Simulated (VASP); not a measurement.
# LaHg (Pm-3m) in VASP: notebook

The runs below take LaHg through single point, relaxation of cell and atoms, with PBEsol+D3(BJ), LDA, BLYP+D3(BJ).

Everything below comes from runs of VASP 6.6.1. Logs are shortened: lines on timing, memory, paths and dates and some standing lists are left out, and cuts for length are marked.

## (1) The cell of the first run

It takes space group Pm-3m (No. 221, cubic). Conventional cell: a = 3.768 Å, b = 3.768 Å, c = 3.768 Å, α = 90.00°, β = 90.00°, γ = 90.00°. Within 4.3 Å of La (site symmetry m-3m) lie 8 Hg at 3.26 Å and 6 La at 3.77 Å. Hg (site symmetry m-3m) has 8 La at 3.26 Å and 6 Hg at 3.77 Å within 4.3 Å.

## (2) Single point, PBEsol+D3(BJ)

Input file INCAR:

```
ALGO = Normal
EDIFF = 1E-6
ENCUT = 500
GGA = PS
GGA_COMPAT = False
ISIF = 2
ISMEAR = -1
IVDW = 12
LASPH = True
LCHARG = False
LMAXMIX = 6
LREAL = False
LWAVE = False
NBANDS = 18
NELM = 200
PREC = Accurate
SIGMA = 0.1
```

Input file KPOINTS:

```
k-points
0
Gamma
  5 5 5
```

Input file POSCAR:

```
LaHg
1.0
    3.7676360741      0.0000000000      0.0000000000
    0.0000000000      3.7676360741      0.0000000000
    0.0000000000      0.0000000000      3.7676360741
La Hg
1 1
Direct
    0.5000000000      0.5000000000      0.5000000000
    0.0000000000      0.0000000000      0.0000000000
```

Potentials or basis: VASP PAW PBE potentials, release 64 (La, Hg).

Started as:

```sh
cat potpaw_PBE.64/La/POTCAR potpaw_PBE.64/Hg/POTCAR > POTCAR
mpirun -np 1 vasp_std > vasp.out
```

OUTCAR:

```text
EDIFF = 1E-6
   ENCUT = 500
   GGA = PS
   ISIF = 2
   ISMEAR = -1
   IVDW = 12
   LASPH = True
   LREAL = False
   NELM = 200
   PREC = Accurate
 IVDW          = 12

 ion  position               nearest neighbor table
   1  0.500  0.500  0.500-   2 3.26   2 3.26   2 3.26   2 3.26   2 3.26   2 3.26   2 3.26   2 3.26

   2  0.000  0.000  0.000-   1 3.26   1 3.26   1 3.26   1 3.26   1 3.26   1 3.26   1 3.26   1 3.26

  LATTYP: Found a simple cubic cell.
 ALAT       =     3.7676360741

  Lattice vectors:

 A1 = (   3.7676360741,   0.0000000000,   0.0000000000)
 A2 = (   0.0000000000,   3.7676360741,   0.0000000000)
 A3 = (   0.0000000000,   0.0000000000,   3.7676360741)

Analysis of symmetry for initial positions (statically):
=====================================================================
 Subroutine PRICEL returns:
 Original cell was already a primitive cell.

 Routine SETGRP: Setting up the symmetry group for a
 simple cubic supercell.

 Subroutine GETGRP returns: Found 48 space group operations
 (whereof 48 operations were pure point group operations)
 out of a pool of 48 trial point group operations.

The static configuration has the point symmetry O_h .

Analysis of symmetry for dynamics (positions and initial velocities):
=====================================================================
 Subroutine PRICEL returns:
 Original cell was already a primitive cell.

 Routine SETGRP: Setting up the symmetry group for a
 simple cubic supercell.

 Subroutine GETGRP returns: Found 48 space group operations
 (whereof 48 operations were pure point group operations)
 out of a pool of 48 trial point group operations.

The dynamic configuration has the point symmetry O_h .

 Subroutine INISYM returns: Found 48 space group operations
 (whereof 48 operations are pure point group operations),
 and found     1 'primitive' translations

----------------------------------------------------------------------------------------

                                     Primitive cell

  volume of cell :      53.4819

  direct lattice vectors                    reciprocal lattice vectors
     3.767636074  0.000000000  0.000000000     0.265418416  0.000000000  0.000000000
     0.000000000  3.767636074  0.000000000     0.000000000  0.265418416  0.000000000
     0.000000000  0.000000000  3.767636074     0.000000000  0.000000000  0.265418416

  length of vectors
     3.767636074  3.767636074  3.767636074     0.265418416  0.265418416  0.265418416

  position of ions in fractional coordinates (direct lattice)
     0.500000000  0.500000000  0.500000000
     0.000000000  0.000000000  0.000000000

  ion indices of the primitive-cell ions
   primitive index   ion index
                 1           1
                 2           2

----------------------------------------------------------------------------------------

 KPOINTS: k-points

Automatic generation of k-mesh.
 Grid dimensions read from file:
 generate k-points for:    5    5    5

 Generating k-lattice:

  Cartesian coordinates                     Fractional coordinates (reciprocal lattice)
     0.053083683  0.000000000  0.000000000     0.200000000  0.000000000  0.000000000
     0.000000000  0.053083683  0.000000000     0.000000000  0.200000000  0.000000000
     0.000000000  0.000000000  0.053083683     0.000000000  0.000000000  0.200000000

  Length of vectors
     0.053083683  0.053083683  0.053083683

  Shift w.r.t. Gamma in fractional coordinates (k-lattice)
     0.000000000  0.000000000  0.000000000

 Subroutine IBZKPT returns following result:
 ===========================================

 Found     10 irreducible k-points:

 Following reciprocal coordinates:
            Coordinates               Weight
  0.000000  0.000000  0.000000      1.000000
  0.200000  0.000000  0.000000      6.000000
  0.400000  0.000000  0.000000      6.000000
  0.200000  0.200000  0.000000     12.000000
  0.400000  0.200000  0.000000     24.000000
  0.400000  0.400000  0.000000     12.000000
  0.200000  0.200000  0.200000      8.000000
  0.400000  0.200000  0.200000     24.000000
  0.400000  0.400000  0.200000     24.000000
  0.400000  0.400000  0.400000      8.000000
   k-points           NKPTS =     10   k-points in BZ     NKDIM =     10   number of bands    NBANDS=     18
   number of dos      NEDOS =    301   number of ions     NIONS =      2
   total plane-waves  NPLWV =  21952
   dimension x,y,z NGX =    28 NGY =   28 NGZ =   28
   dimension x,y,z NGXF=    56 NGYF=   56 NGZF=   56
   ions per type =               1   1
   NGX,Y,Z   is equivalent  to a cutoff of  12.35, 12.35, 12.35 a.u.
   NGXF,Y,Z  is equivalent  to a cutoff of  24.71, 24.71, 24.71 a.u.
 SYSTEM =  unknown system
   PREC   = accura    normal or accurate (medium, high low for compatibility)
   ISTART =      0    job   : 0-new  1-cont  2-samecut
   ICHARG =      2    charge: 1-file 2-atom 10-const
   ISPIN  =      1    spin polarized calculation?
   LNONCOLLINEAR =      F non collinear calculations
   LSORBIT =      F    spin-orbit coupling
   LASPH  =      T    aspherical Exc in radial PAW
   ENCUT  =  500.0 eV  36.75 Ry    6.06 a.u.   6.87  6.87  6.87*2*pi/ulx,y,z
   NELM   =    200;   NELMIN=  2; NELMDL= -5     # of ELM steps
   EDIFF  = 0.1E-05   stopping-criterion for ELM
   LREAL  =      F    real-space projection
   EDIFFG = 0.1E-04   stopping-criterion for IOM
   NSW    =      0    number of steps for IOM
   IBRION =     -1    ionic relax: 0-MD 1-quasi-New 2-CG
   NFREE  =      0    steps in history (QN), initial steepest desc. (CG)
   ISIF   =      2    stress and relaxation
   ISYM   =      2    0-nonsym 1-usesym 2-fastsym
   POTIM  = 0.5000    time-step for ionic-motion
   TEBEG  =    0.0;   TEEND  =   0.0 temperature during run
   PSTRESS=    0.0 pullay stress
   NELECT =      23.0000    total number of electrons
   NUPDOWN=      -1.0000    fix difference up-down
   EMIN   =  10.00;   EMAX   =-10.00  energy-range for DOS
   EFERMI =   0.00;   METHOD = LEGACY
   ISMEAR =    -1;   SIGMA  =   0.10  broadening in eV -4-tet -1-fermi 0-gaus
   EFERMI_NEDOS =   21; number of points for ismear=-14 and -15
   IALGO  =     38    algorithm
   IMIX   =      4    mixing-type and parameters
     AMIX     =   0.40;   BMIX     =  1.00
     AMIX_MAG =   1.60;   BMIX_MAG =  1.00
  volume/ion in A,a.u.               =      26.74       180.46
  Fermi-wavevector in a.u.,A,eV,Ry     =   1.235706  2.335146 20.775680  1.526969
  Thomas-Fermi vector in A             =   2.370345
   LORBIT       =      0    0 simple, 1 ext, 2 COOP (PROOUT), +10 PAW based schemes
   GGA     = PS    functional components
   LHFCALC =     F    Hartree Fock is set to
   AEXX    =    0.0000 exact exchange contribution
   IVDW    =    12    specifies the selected vdW correction
   LEPSILON=     F    determine dielectric tensor
   LRPA    =     F    only Hartree local field effects (RPA)
 non-spin polarized calculation
  energy-cutoff  :      500.00
  volume of cell :       53.48
 maximum number of plane-waves:      1374
 NGX is ok and might be reduce to    28
   NGX = 13   NGY = 13   NGZ = 13

 number of electron      23.0000001 magnetization

 Free energy of the ion-electron system (eV)
  ---------------------------------------------------
  ext. energy  EPLUGINS =         0.00000000
  ---------------------------------------------------
  free energy    TOTEN  =        -7.03740216 eV

  energy without entropy =       -6.98535754  energy(sigma->0) =       -7.01137985

 E-fermi :   7.1228     XC(G=0): -10.8123

 val. band max:        7.1153432556   @ k =   0.0000   0.0000   0.0000
 cond. band min:       7.3764613722   @ k =   0.2000   0.2000   0.2000
 fundamental gap:      0.2611181166
 Fermi energy:         7.1227922480

 k-point     1 :       0.0000    0.0000    0.0000
  band No.  band energies     occupation
      1     -25.7414      2.00000
      2      -9.1340      2.00000
      3      -9.1340      2.00000
      4      -9.1340      2.00000
      5      -0.6171      2.00000
      6      -0.6171      2.00000
[... 10 lines left out ...]
     17       9.0079      0.00000
     18       9.0079      0.00000

 k-point     2 :       0.2000    0.0000    0.0000
  band No.  band energies     occupation
      1     -25.7176      2.00000
      2      -9.4633      2.00000
      3      -9.1171      2.00000
      4      -9.1171      2.00000
      5      -0.5678      2.00000
      6      -0.4073      2.00000
[... 10 lines left out ...]
     17       9.0604      0.00000
     18       9.0608      0.00000

 k-point     3 :       0.4000    0.0000    0.0000
  band No.  band energies     occupation
      1     -25.6785      2.00000
      2      -9.9403      2.00000
      3      -9.0897      2.00000
      4      -9.0897      2.00000
      5      -0.4855      2.00000
      6      -0.0864      2.00000
[... 10 lines left out ...]
     17       9.1500      0.00000
     18       9.1501      0.00000

 k-point     4 :       0.2000    0.2000    0.0000
  band No.  band energies     occupation
      1     -25.6946      2.00000
      2      -9.4635      2.00000
      3      -9.3839      2.00000
      4      -9.0933      2.00000
      5      -0.4754      2.00000
      6      -0.2877      2.00000
[... 10 lines left out ...]
     17       9.1052      0.00000
     18       9.1290      0.00000

 k-point     5 :       0.4000    0.2000    0.0000
  band No.  band energies     occupation
      1     -25.6571      2.00000
      2      -9.8749      2.00000
      3      -9.3584      2.00000
      4      -9.0544      2.00000
      5      -0.4271      2.00000
      6      -0.2535      2.00000
[... 10 lines left out ...]
     17       9.2007      0.00000
     18       9.2414      0.00000

 k-point     6 :       0.4000    0.4000    0.0000
  band No.  band energies     occupation
      1     -25.6220      2.00000
      2      -9.7765      2.00000
      3      -9.7491      2.00000
      4      -8.9962      2.00000
      5      -0.4896      2.00000
      6      -0.4431      2.00000
[... 10 lines left out ...]
     17       9.3262      0.00000
     18       9.3992      0.00000

 k-point     7 :       0.2000    0.2000    0.2000
  band No.  band energies     occupation
      1     -25.6722      2.00000
      2      -9.4350      2.00000
      3      -9.3638      2.00000
      4      -9.3638      2.00000
      5      -0.2899      2.00000
      6      -0.2899      2.00000
[... 10 lines left out ...]
     17       9.2206      0.00000
     18       9.2276      0.00000

 k-point     8 :       0.4000    0.2000    0.2000
  band No.  band energies     occupation
      1     -25.6356      2.00000
      2      -9.8227      2.00000
      3      -9.3310      2.00000
      4      -9.3243      2.00000
      5      -0.3497      2.00000
      6      -0.2706      2.00000
[... 10 lines left out ...]
     17       9.1950      0.00000
     18       9.2679      0.00000

 k-point     9 :       0.4000    0.4000    0.2000
  band No.  band energies     occupation
      1     -25.6004      2.00000
      2      -9.7441      2.00000
      3      -9.7277      2.00000
      4      -9.2763      2.00000
      5      -0.3891      2.00000
      6      -0.2578      2.00000
[... 10 lines left out ...]
     17       9.2752      0.00000
     18       9.3220      0.00000

 k-point    10 :       0.4000    0.4000    0.4000
  band No.  band energies     occupation
      1     -25.5649      2.00000
      2      -9.6929      2.00000
      3      -9.6929      2.00000
      4      -9.6900      2.00000
      5      -0.2589      2.00000
      6      -0.1315      2.00000
[... 10 lines left out ...]
     17       9.3064      0.00000
     18       9.3374      0.00000

------------------------ aborting loop because EDIFF is reached ----------------------------------------

 Edisp (eV)   -1.04985

 E8    (eV) :    -0.7750

  FORCE on cell =-STRESS in cart. coord.  units (eV):
  Direction    XX          YY          ZZ          XY          YZ          ZX
  --------------------------------------------------------------------------------------
  -------------------------------------------------------------------------------------
  Total       0.01235     0.01235     0.01235    -0.00000    -0.00000    -0.00000
  in kB       0.36997     0.36997     0.36997    -0.00000    -0.00000    -0.00000
  external pressure =        0.37 kB  Pullay stress =        0.00 kB

 VOLUME and BASIS-vectors are now :
 -----------------------------------------------------------------------------
  energy-cutoff  :      500.00
  volume of cell :       53.48
      direct lattice vectors                 reciprocal lattice vectors
     3.767636074  0.000000000  0.000000000     0.265418416  0.000000000  0.000000000
     0.000000000  3.767636074  0.000000000     0.000000000  0.265418416  0.000000000
     0.000000000  0.000000000  3.767636074     0.000000000  0.000000000  0.265418416

 POSITION                                       TOTAL-FORCE (eV/Angst)
 -----------------------------------------------------------------------------------
      1.88382      1.88382      1.88382         0.000000      0.000000      0.000000
      0.00000      0.00000      0.00000         0.000000      0.000000      0.000000
 -----------------------------------------------------------------------------------
    total drift:                               -0.000000      0.000000      0.000000

  FREE ENERGIE OF THE ION-ELECTRON SYSTEM (eV)
  ---------------------------------------------------
  free  energy   TOTEN  =        -8.0872527160 eV

  energy  without entropy=       -8.0352080989  energy(sigma->0) =       -8.06123041
```

Run time: 18 s. Hardware: 1 thread of Intel Xeon 8259CL, shared host; peak memory 0.18 GiB.

What came out:

```yaml
Free_energy: -8.0873 eV
Pressure: 0.0 GPa
Band_gap_on_the_k_mesh: zero (an odd number of electrons rules out a gap without spin polarisation)
Dispersion_energy_per_atom: -0.525 eV
```

Caveat: the PAW data sets were made with another functional, which shifts forces and pressure a little; spin-orbit coupling is left out, which moves the levels of the heavy elements.

## (3) Single point, LDA

This run uses another cell than the first one, of 27.20 Å³/atom.

Input file INCAR:

```
SYSTEM = LaHg
PREC = Accurate
ENCUT = 500
EDIFF = 1E-6
ISMEAR = -1
SIGMA = 0.1
LREAL = .FALSE.
LASPH = .TRUE.
NELM = 200
ALGO = Normal
ISIF = 2
LWAVE = .FALSE.
LCHARG = .TRUE.
GGA = CA
LELF = .TRUE.
LVHAR = .TRUE.
NBANDS = 18
GGA_COMPAT = .FALSE.
LMAXMIX = 6
```

Input file KPOINTS:

```
regular mesh
0
G
  5 5 5
  0 0 0
```

Input file POSCAR:

```
LaHg
1.0
    3.7890121201      0.0000000000      0.0000000000
    0.0000000000      3.7890121201      0.0000000000
    0.0000000000      0.0000000000      3.7890121201
La Hg
1 1
Direct
    0.5000000000      0.5000000000      0.5000000000
    0.0000000000      0.0000000000      0.0000000000
```

Potentials or basis: VASP PAW LDA potentials, release 64 (La, Hg).

Started as:

```sh
cat potpaw_LDA.64/La/POTCAR potpaw_LDA.64/Hg/POTCAR > POTCAR
mpirun -np 1 vasp_std > vasp.out
```

Run time: 12 s. Hardware: 1 thread of Intel Xeon 8259CL, shared host; peak memory 0.15 GiB.

It converged, with:

* Free energy: -7.7312 eV
* Pressure: 0.2 GPa
* Band gap on the k mesh: zero (an odd number of electrons rules out a gap without spin polarisation)

Levels at points of the mesh, in eV from the Fermi level:
```csv
k point,band 8,band 9,band 10,band 11,band 12,band 13,band 14,band 15
"(0.00, 0.00, 0.00)",-7.23,-7.23,-7.17,0.00,0.00,1.51,1.51,1.51
```

Caveat: spin-orbit coupling is left out, which moves the levels of the heavy elements.

## (4) Single point, BLYP+D3(BJ)

This run uses another cell than the first one, of 28.62 Å³/atom.

Input file INCAR:

```
PREC = Accurate ; ENCUT = 500
EDIFF = 1E-6 ; ISMEAR = -1
SIGMA = 0.1 ; LREAL = False
LASPH = True ; NELM = 200
ALGO = Normal ; ISIF = 2
LWAVE = False ; LCHARG = False
GGA = B5 ; ALDAX = 1.0
AGGAX = 1.0 ; AGGAC = 1.0
ALDAC = 0.0 ; IVDW = 12
VDW_S6 = 1.0 ; VDW_S8 = 2.6996
VDW_A1 = 0.4298 ; VDW_A2 = 4.2359
NBANDS = 18 ; GGA_COMPAT = False
LMAXMIX = 6
```

Input file KPOINTS:

```
regular mesh
0
Gamma
  5 5 5
```

Input file POSCAR:

```
LaHg
1.0
    3.8538001828      0.0000000000      0.0000000000
    0.0000000000      3.8538001828      0.0000000000
    0.0000000000      0.0000000000      3.8538001828
La Hg
1 1
Direct
    0.5000000000      0.5000000000      0.5000000000
    0.0000000000      0.0000000000      0.0000000000
```

Potentials or basis: VASP PAW PBE potentials, release 64 (La, Hg).

Started as:

```sh
cat potpaw_PBE.64/La/POTCAR potpaw_PBE.64/Hg/POTCAR > POTCAR
mpirun -np 1 vasp_std > vasp.out
```

It took 39 s on 1 thread of Intel Xeon 8259CL, shared host; peak memory 0.17 GiB.

It converged, with:

| Item | Value |
| --- | --- |
| Free energy | -6.7926 eV |
| Pressure | 0.1 GPa |
| Band gap on the k mesh | zero (an odd number of electrons rules out a gap without spin polarisation) |
| Dispersion energy per atom | -1.086 eV |

Levels at points of the mesh, in eV from the Fermi level:
| k point | band 8 | band 9 | band 10 | band 11 | band 12 | band 13 | band 14 | band 15 |
| --- | --- | --- | --- | --- | --- | --- | --- | --- |
| (0.00, 0.00, 0.00) | -7.25 | -7.25 | -7.02 | 0.02 | 0.02 | 1.29 | 1.29 | 1.29 |

Caveat: the dispersion term is far too large for a dense solid, which distorts pressure and volume; the PAW data sets were made with another functional, which shifts forces and pressure a little; spin-orbit coupling is left out, which moves the levels of the heavy elements.

[end of part 1 of 2]

The gap in the log of VASP goes by the Fermi energy; the results here count the filled bands.